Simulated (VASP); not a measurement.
# CaMg (Pmma) in VASP: a series of runs

CaMg is run at these levels: PBEsol; tasks: single point.

Everything below comes from runs of VASP 6.6.1. Logs are shortened: lines on timing, memory, paths and dates and some standing lists are left out, and cuts for length are marked.

## Step 1: The cell of the first run

It takes space group Pmma (No. 51, orthorhombic). Conventional cell: a = 5.737 Å, b = 3.941 Å, c = 5.759 Å, α = 90.00°, β = 90.00°, γ = 90.00°. Ca (site symmetry mm2) has 8 Mg at 3.47 to 3.50 Å and 6 Ca at 3.94 to 4.10 Å within 4.6 Å. Mg (site symmetry mm2) has 8 Ca at 3.47 to 3.50 Å and 6 Mg at 3.94 to 4.13 Å within 4.6 Å.

## Step 2: Single point, PBEsol

File INCAR:

```
SYSTEM = CaMg
  PREC = Accurate
  ENCUT = 520
  EDIFF = 1E-6
  ISMEAR = 1
  SIGMA = 0.1
  LREAL = .False.
  LASPH = .True.
  NELM = 80
  ALGO = Normal
  ISIF = 2
  LWAVE = .False.
  LCHARG = .False.
  GGA = PS
  NBANDS = 20
```

File KPOINTS:

```
regular mesh
0
Gamma
  4 6 4
  0 0 0
```

File POSCAR:

```
CaMg
1.0
    5.7370961769      0.0000000000      0.0000000000
    0.0000000000      3.9408962646      0.0000000000
    0.0000000000      0.0000000000      5.7590006832
Ca Mg
2 2
Direct
    0.7500000000      0.5000000000      0.7454300000
    0.2500000000      0.5000000000      0.2545700000
    0.7500000000      0.0000000000      0.2422900000
    0.2500000000      0.0000000000      0.7577100000
```

Potentials or basis: VASP PAW PBE potentials, release 64 (Ca_sv, Mg).

Command:

```sh
> cat potpaw_PBE.64/Ca_sv/POTCAR potpaw_PBE.64/Mg/POTCAR > POTCAR
> mpirun -np 1 vasp_std > vasp.out
```

OUTCAR:

```text
SYSTEM = CaMg
   PREC = Accurate
   ENCUT = 520
   EDIFF = 1E-6
   ISMEAR = 1
   LREAL = .False.
   LASPH = .True.
   NELM = 80
   ISIF = 2
   GGA = PS

 ion  position               nearest neighbor table
   1  0.750  0.500  0.745-
   2  0.250  0.500  0.255-
   3  0.750  0.000  0.242-
   4  0.250  0.000  0.758-

  LATTYP: Found a simple orthorhombic cell.
 ALAT       =     3.9408962646
 B/A-ratio  =     1.4557846215
 C/A-ratio  =     1.4613428765

  Lattice vectors:

 A1 = (   0.0000000000,  -3.9408962646,   0.0000000000)
 A2 = (   5.7370961769,   0.0000000000,   0.0000000000)
 A3 = (   0.0000000000,   0.0000000000,   5.7590006832)

Analysis of symmetry for initial positions (statically):
=====================================================================
 Subroutine PRICEL returns:
 Original cell was already a primitive cell.

 Routine SETGRP: Setting up the symmetry group for a
 simple orthorhombic supercell.

 Subroutine GETGRP returns: Found  8 space group operations
 (whereof  4 operations were pure point group operations)
 out of a pool of  8 trial point group operations.

The static configuration has the point symmetry C_2h.
 The point group associated with its full space group is D_2h.

Analysis of symmetry for dynamics (positions and initial velocities):
=====================================================================
 Subroutine PRICEL returns:
 Original cell was already a primitive cell.

 Routine SETGRP: Setting up the symmetry group for a
 simple orthorhombic supercell.

 Subroutine GETGRP returns: Found  8 space group operations
 (whereof  4 operations were pure point group operations)
 out of a pool of  8 trial point group operations.

The dynamic configuration has the point symmetry C_2h.
 The point group associated with its full space group is D_2h.

 Subroutine INISYM returns: Found  8 space group operations
 (whereof  4 operations are pure point group operations),
 and found     1 'primitive' translations

----------------------------------------------------------------------------------------

                                     Primitive cell

  volume of cell :     130.2070

  direct lattice vectors                    reciprocal lattice vectors
     5.737096177  0.000000000  0.000000000     0.174304207  0.000000000  0.000000000
     0.000000000  3.940896265  0.000000000     0.000000000  0.253749384  0.000000000
     0.000000000  0.000000000  5.759000683     0.000000000  0.000000000  0.173641237

  length of vectors
     5.737096177  3.940896265  5.759000683     0.174304207  0.253749384  0.173641237

  position of ions in fractional coordinates (direct lattice)
     0.750000000  0.500000000  0.745430000
     0.250000000  0.500000000  0.254570000
     0.750000000  0.000000000  0.242290000
     0.250000000  0.000000000  0.757710000

  ion indices of the primitive-cell ions
   primitive index   ion index
                 1           1
                 2           2
                 3           3
                 4           4

----------------------------------------------------------------------------------------

 KPOINTS: regular mesh

Automatic generation of k-mesh.
 Grid dimensions read from file:
 generate k-points for:    4    6    4

 Generating k-lattice:

  Cartesian coordinates                     Fractional coordinates (reciprocal lattice)
     0.043576052  0.000000000  0.000000000     0.250000000  0.000000000  0.000000000
     0.000000000  0.042291564  0.000000000     0.000000000  0.166666667  0.000000000
     0.000000000  0.000000000  0.043410309     0.000000000  0.000000000  0.250000000

  Length of vectors
     0.043576052  0.042291564  0.043410309

  Shift w.r.t. Gamma in fractional coordinates (k-lattice)
     0.000000000  0.000000000  0.000000000

 Subroutine IBZKPT returns following result:
 ===========================================

 Found     36 irreducible k-points:

 Following reciprocal coordinates:
            Coordinates               Weight
  0.000000  0.000000  0.000000      1.000000
  0.250000  0.000000  0.000000      2.000000
  0.500000  0.000000  0.000000      1.000000
  0.000000  0.166667  0.000000      2.000000
  0.250000  0.166667  0.000000      4.000000
  0.500000  0.166667  0.000000      2.000000
[... 16 lines left out ...]
  0.250000  0.500000  0.250000      4.000000
  0.500000  0.500000  0.250000      2.000000
 [... further k-points ...]
   k-points           NKPTS =     36   k-points in BZ     NKDIM =     36   number of bands    NBANDS=     20
   number of dos      NEDOS =    301   number of ions     NIONS =      4
   total plane-waves  NPLWV =  69120
   dimension x,y,z NGX =    48 NGY =   30 NGZ =   48
   dimension x,y,z NGXF=    96 NGYF=   60 NGZF=   96
   ions per type =               2   2
   NGX,Y,Z   is equivalent  to a cutoff of  13.91, 12.66, 13.86 a.u.
   NGXF,Y,Z  is equivalent  to a cutoff of  27.82, 25.31, 27.71 a.u.
 SYSTEM =  CaMg
   PREC   = accura    normal or accurate (medium, high low for compatibility)
   ISTART =      0    job   : 0-new  1-cont  2-samecut
   ICHARG =      2    charge: 1-file 2-atom 10-const
   ISPIN  =      1    spin polarized calculation?
   LNONCOLLINEAR =      F non collinear calculations
   LSORBIT =      F    spin-orbit coupling
   LASPH  =      T    aspherical Exc in radial PAW
   ENCUT  =  520.0 eV  38.22 Ry    6.18 a.u.  10.67  7.33 10.71*2*pi/ulx,y,z
   NELM   =     80;   NELMIN=  2; NELMDL= -5     # of ELM steps
   EDIFF  = 0.1E-05   stopping-criterion for ELM
   LREAL  =      F    real-space projection
   EDIFFG = 0.1E-04   stopping-criterion for IOM
   NSW    =      0    number of steps for IOM
   IBRION =     -1    ionic relax: 0-MD 1-quasi-New 2-CG
   NFREE  =      0    steps in history (QN), initial steepest desc. (CG)
   ISIF   =      2    stress and relaxation
   ISYM   =      2    0-nonsym 1-usesym 2-fastsym
   POTIM  = 0.5000    time-step for ionic-motion
   TEBEG  =    0.0;   TEEND  =   0.0 temperature during run
   PSTRESS=    0.0 pullay stress
   NELECT =      24.0000    total number of electrons
   NUPDOWN=      -1.0000    fix difference up-down
   EMIN   =  10.00;   EMAX   =-10.00  energy-range for DOS
   EFERMI =   0.00;   METHOD = LEGACY
   ISMEAR =     1;   SIGMA  =   0.10  broadening in eV -4-tet -1-fermi 0-gaus
   EFERMI_NEDOS =   21; number of points for ismear=-14 and -15
   IALGO  =     38    algorithm
   IMIX   =      4    mixing-type and parameters
     AMIX     =   0.40;   BMIX     =  1.00
     AMIX_MAG =   1.60;   BMIX_MAG =  1.00
  volume/ion in A,a.u.               =      32.55       219.67
  Fermi-wavevector in a.u.,A,eV,Ry     =   0.931681  1.760621 11.810254  0.868029
  Thomas-Fermi vector in A             =   2.058200
   LORBIT       =      0    0 simple, 1 ext, 2 COOP (PROOUT), +10 PAW based schemes
   GGA     = PS    functional components
   LHFCALC =     F    Hartree Fock is set to
   AEXX    =    0.0000 exact exchange contribution
   IVDW    =     0    specifies the selected vdW correction
   LEPSILON=     F    determine dielectric tensor
   LRPA    =     F    only Hartree local field effects (RPA)
 non-spin polarized calculation
 Methfessel and Paxton  Order N= 1 SIGMA  =   0.10
  energy-cutoff  :      520.00
  volume of cell :      130.21
 maximum number of plane-waves:      3534
 NGX is ok and might be reduce to    48
   NGX = 21   NGY = 15   NGZ = 21

 number of electron      23.9999998 magnetization

 Free energy of the ion-electron system (eV)
  ---------------------------------------------------
  ext. energy  EPLUGINS =         0.00000000
  ---------------------------------------------------
  free energy    TOTEN  =        -7.98548787 eV

  energy without entropy =       -7.98662231  energy(sigma->0) =       -7.98586602

 E-fermi :   1.9345     XC(G=0):  -8.0962

 val. band max:        1.9152958939   @ k =   0.0000   0.5000   0.2500
 cond. band min:       1.9592021603   @ k =   0.2500   0.3333   0.0000
 fundamental gap:      0.0439062664
 Fermi energy:         1.9345167524

 k-point     1 :       0.0000    0.0000    0.0000
  band No.  band energies     occupation
      1     -39.5046      2.00000
      2     -39.4988      2.00000
      3     -20.6065      2.00000
      4     -20.6063      2.00000
      5     -20.5590      2.00000
      6     -20.5585      2.00000
[... 12 lines left out ...]
     19       5.6262      0.00000
     20       5.6673      0.00000

 k-point     2 :       0.2500    0.0000    0.0000
  band No.  band energies     occupation
      1     -39.5037      2.00000
      2     -39.4997      2.00000
      3     -20.6003      2.00000
      4     -20.5994      2.00000
      5     -20.5665      2.00000
      6     -20.5654      2.00000
[... 12 lines left out ...]
     19       5.1381      0.00000
     20       5.5484      0.00000

 k-point     3 :       0.5000    0.0000    0.0000
  band No.  band energies     occupation
      1     -39.5017      2.00000
      2     -39.5017      2.00000
      3     -20.5861      2.00000
      4     -20.5861      2.00000
      5     -20.5804      2.00000
      6     -20.5804      2.00000
[... 12 lines left out ...]
     19       5.2437      0.00000
     20       5.2437      0.00000

 k-point     4 :       0.0000    0.1667    0.0000
  band No.  band energies     occupation
      1     -39.5035      2.00000
      2     -39.4978      2.00000
      3     -20.6045      2.00000
      4     -20.6042      2.00000
      5     -20.5745      2.00000
      6     -20.5645      2.00000
[... 12 lines left out ...]
     19       4.8455      0.00000
     20       5.5964      0.00000

 k-point     5 :       0.2500    0.1667    0.0000
  band No.  band energies     occupation
      1     -39.5026      2.00000
      2     -39.4986      2.00000
      3     -20.5983      2.00000
      4     -20.5974      2.00000
      5     -20.5730      2.00000
      6     -20.5659      2.00000
[... 12 lines left out ...]
     19       4.8377      0.00000
     20       5.0533      0.00000

 k-point     6 :       0.5000    0.1667    0.0000
  band No.  band energies     occupation
      1     -39.5006      2.00000
      2     -39.5006      2.00000
      3     -20.5841      2.00000
      4     -20.5841      2.00000
      5     -20.5786      2.00000
      6     -20.5786      2.00000
[... 12 lines left out ...]
     19       4.7741      0.00000
     20       4.7741      0.00000

 k-point     7 :       0.0000    0.3333    0.0000
  band No.  band energies     occupation
      1     -39.5013      2.00000
      2     -39.4957      2.00000
      3     -20.6113      2.00000
      4     -20.6003      2.00000
      5     -20.6000      2.00000
      6     -20.5992      2.00000
[... 12 lines left out ...]
     19       4.5805      0.00000
     20       4.6057      0.00000
[... 277 lines left out ...]
 k-point    20 :       0.2500    0.3333    0.2500
  band No.  band energies     occupation
      1     -39.4999      2.00000
      2     -39.4971      2.00000
      3     -20.6081      2.00000
      4     -20.6033      2.00000
      5     -20.6021      2.00000
      6     -20.5811      2.00000
[... 12 lines left out ...]
     19       4.4833      0.00000
     20       5.0710      0.00000

 k-point    21 :       0.5000    0.3333    0.2500
  band No.  band energies     occupation
      1     -39.4985      2.00000
      2     -39.4985      2.00000
      3     -20.6050      2.00000
      4     -20.6050      2.00000
      5     -20.5979      2.00000
      6     -20.5979      2.00000
[... 12 lines left out ...]
     19       4.7121      0.00000
     20       4.7121      0.00000

 k-point    22 :       0.0000    0.5000    0.2500
  band No.  band energies     occupation
      1     -39.4994      2.00000
      2     -39.4954      2.00000
      3     -20.6275      2.00000
      4     -20.6183      2.00000
      5     -20.5916      2.00000
      6     -20.5916      2.00000
[... 12 lines left out ...]
     19       4.2841      0.00000
     20       4.7191      0.00000

 k-point    23 :       0.2500    0.5000    0.2500
  band No.  band energies     occupation
      1     -39.4988      2.00000
      2     -39.4960      2.00000
      3     -20.6261      2.00000
      4     -20.6195      2.00000
      5     -20.6011      2.00000
      6     -20.5792      2.00000
[... 12 lines left out ...]
     19       4.5989      0.00000
     20       5.1330      0.00000

 k-point    24 :       0.5000    0.5000    0.2500
  band No.  band energies     occupation
      1     -39.4974      2.00000
      2     -39.4974      2.00000
      3     -20.6227      2.00000
      4     -20.6227      2.00000
      5     -20.5958      2.00000
      6     -20.5958      2.00000
[... 12 lines left out ...]
     19       4.6727      0.00000
     20       4.6727      0.00000

 [... further k-points ...]
[... 5 lines left out ...]
  --------------------------------------------------------------------------------------
  -------------------------------------------------------------------------------------
  Total       -1.3195562     -1.4079991     -1.4855630      0.0000000      0.0000000      0.0000000
  in kB      -16.2369405    -17.3252171    -18.2796292      0.0000000      0.0000000      0.0000000
  external PRESSURE =     -17.2805956 kB  Pullay stress =       0.0000000 kB

 VOLUME and BASIS-vectors are now :
 -----------------------------------------------------------------------------
  energy-cutoff  :      520.00
  volume of cell :      130.21
      direct lattice vectors                 reciprocal lattice vectors
     5.737096177  0.000000000  0.000000000     0.174304207  0.000000000  0.000000000
     0.000000000  3.940896265  0.000000000     0.000000000  0.253749384  0.000000000
     0.000000000  0.000000000  5.759000683     0.000000000  0.000000000  0.173641237

 POSITION                                       TOTAL-FORCE (eV/Angst)
 -----------------------------------------------------------------------------------
      4.30282      1.97045      4.29293         0.000000      0.000000     -0.003493
      1.43427      1.97045      1.46607        -0.000000     -0.000000      0.003493
      4.30282      0.00000      1.39535         0.000000     -0.000000      0.015755
      1.43427      0.00000      4.36365         0.000000     -0.000000     -0.015755
 -----------------------------------------------------------------------------------
    total drift:                                0.000000      0.000000      0.000000

  FREE ENERGIE OF THE ION-ELECTRON SYSTEM (eV)
  ---------------------------------------------------
  free  energy   TOTEN  =        -7.9854878740 eV

  energy  without entropy=       -7.9866223091  energy(sigma->0) =       -7.98586602
```

Run time: 63 s. Hardware: 1 thread of Intel Xeon Platinum 8259CL at 2.50GHz (Skylake/Cascade Lake), shared host; peak memory 0.3 GiB.

What came out:

| Item | Value |
| --- | --- |
| Free energy | -7.9855 eV |
| Pressure | -1.7 GPa |
| Largest force | 0.016 eV/Å |
| Band gap on the k mesh | zero (bands 12 and 13 overlap by 0.57 eV) |

Forces on the atoms (eV/Å):
```
Ca   0.000  0.000 -0.003
Ca   0.000  0.000  0.003
Mg   0.000  0.000  0.016
Mg   0.000  0.000 -0.016
```

Levels at points of the mesh, in eV from the Fermi level:
```csv
k point,band 8,band 9,band 10,band 11,band 12,band 13,band 14,band 15,band 16,band 17
"(0.00, 0.00, 0.00)",-22.48,-5.03,-1.90,-0.41,-0.39,0.20,1.01,1.06,2.91,2.91
"(0.50, 0.00, 0.00)",-22.49,-3.85,-3.85,0.12,0.12,0.13,0.13,2.07,2.07,2.88
"(0.00, 0.50, 0.00)",-22.49,-2.79,-2.32,-0.26,-0.25,-0.24,1.25,1.80,2.15,2.15
"(0.50, 0.50, 0.00)",-22.51,-2.01,-2.01,-1.16,-1.16,0.63,0.63,1.99,1.99,2.23
"(0.00, 0.00, 0.50)",-22.49,-3.89,-3.82,0.11,0.14,0.14,0.20,2.02,2.09,2.86
"(0.50, 0.00, 0.50)",-22.49,-2.95,-2.95,-2.42,-2.42,1.73,1.73,2.15,2.15,2.43
"(0.00, 0.50, 0.50)",-22.51,-2.07,-1.97,-1.18,-1.14,0.63,0.64,2.00,2.03,2.19
"(0.50, 0.50, 0.50)",-22.48,-1.77,-1.77,-0.32,-0.32,-0.26,-0.26,0.33,0.33,2.70
```

Caveat: the PAW data sets were made with another functional, which shifts forces and pressure a little.

## Step 3: Single point, PBEsol

This run uses another cell than the first one, of 33.49 Å³/atom.

File INCAR:

```
SYSTEM = CaMg
ALGO = Normal
EDIFF = 1E-6
ENCUT = 520
GGA = PS
ISIF = 2
ISMEAR = 1
LASPH = .TRUE.
LCHARG = .TRUE.
LELF = .TRUE.
LREAL = .FALSE.
LVHAR = .TRUE.
LWAVE = .FALSE.
NBANDS = 20
NELM = 100
PREC = Accurate
SIGMA = 0.1
```

File KPOINTS:

```
k-points
0
G
  4 6 4
  0 0 0
```

File POSCAR:

```
CaMg
1.0
    5.7917384768      0.0000000000      0.0000000000
    0.0000000000      3.9784308690      0.0000000000
    0.0000000000      0.0000000000      5.8138516100
Ca Mg
2 2
Direct
    0.7500000000      0.5000000000      0.7454300000
    0.2500000000      0.5000000000      0.2545700000
    0.7500000000      0.0000000000      0.2422900000
    0.2500000000      0.0000000000      0.7577100000
```

Potentials or basis: VASP PAW PBE potentials, release 64 (Ca_sv, Mg).

Command:

```sh
> cat potpaw_PBE.64/Ca_sv/POTCAR potpaw_PBE.64/Mg/POTCAR > POTCAR
> mpirun -np 1 vasp_std > vasp.out
```

Wall time 68 s (1 thread of Intel Xeon Platinum 8259CL at 2.50GHz (Skylake/Cascade Lake), shared host); peak memory 0.29 GiB.

It converged, with:

```
Free energy            : -7.9390 eV
Pressure               : -2.3 GPa
Largest force          : 0.015 eV/Å
Band gap on the k mesh : zero (bands 12 and 13 overlap by 0.56 eV)
```

Forces in eV/Å, atoms in the order of the input:
```
Ca   0.000  0.000 -0.002
Ca   0.000  0.000  0.002
Mg   0.000  0.000  0.015
Mg   0.000  0.000 -0.015
```

Stress tensor (GPa, compression positive):
```
-2.17  0.00  0.00
 0.00 -2.26  0.00
 0.00  0.00 -2.36
```

Levels at points of the mesh, in eV from the Fermi level:
```tsv
k point	band 10	band 11	band 12	band 13	band 14	band 15
(0.00, 0.00, 0.00)	-1.89	-0.43	-0.40	0.17	1.01	1.06
(0.50, 0.00, 0.00)	-3.81	0.11	0.11	0.12	0.12	2.03
(0.00, 0.50, 0.00)	-2.30	-0.24	-0.23	-0.23	1.14	1.77
(0.50, 0.50, 0.00)	-2.01	-1.15	-1.15	0.63	0.63	1.95
(0.00, 0.00, 0.50)	-3.79	0.10	0.12	0.12	0.19	1.99
(0.50, 0.00, 0.50)	-2.94	-2.40	-2.40	1.70	1.70	2.10
(0.00, 0.50, 0.50)	-1.96	-1.18	-1.14	0.63	0.64	1.96
(0.50, 0.50, 0.50)	-1.76	-0.34	-0.34	-0.28	-0.28	0.30
```

Caveat: the PAW data sets were made with another functional, which shifts forces and pressure a little.
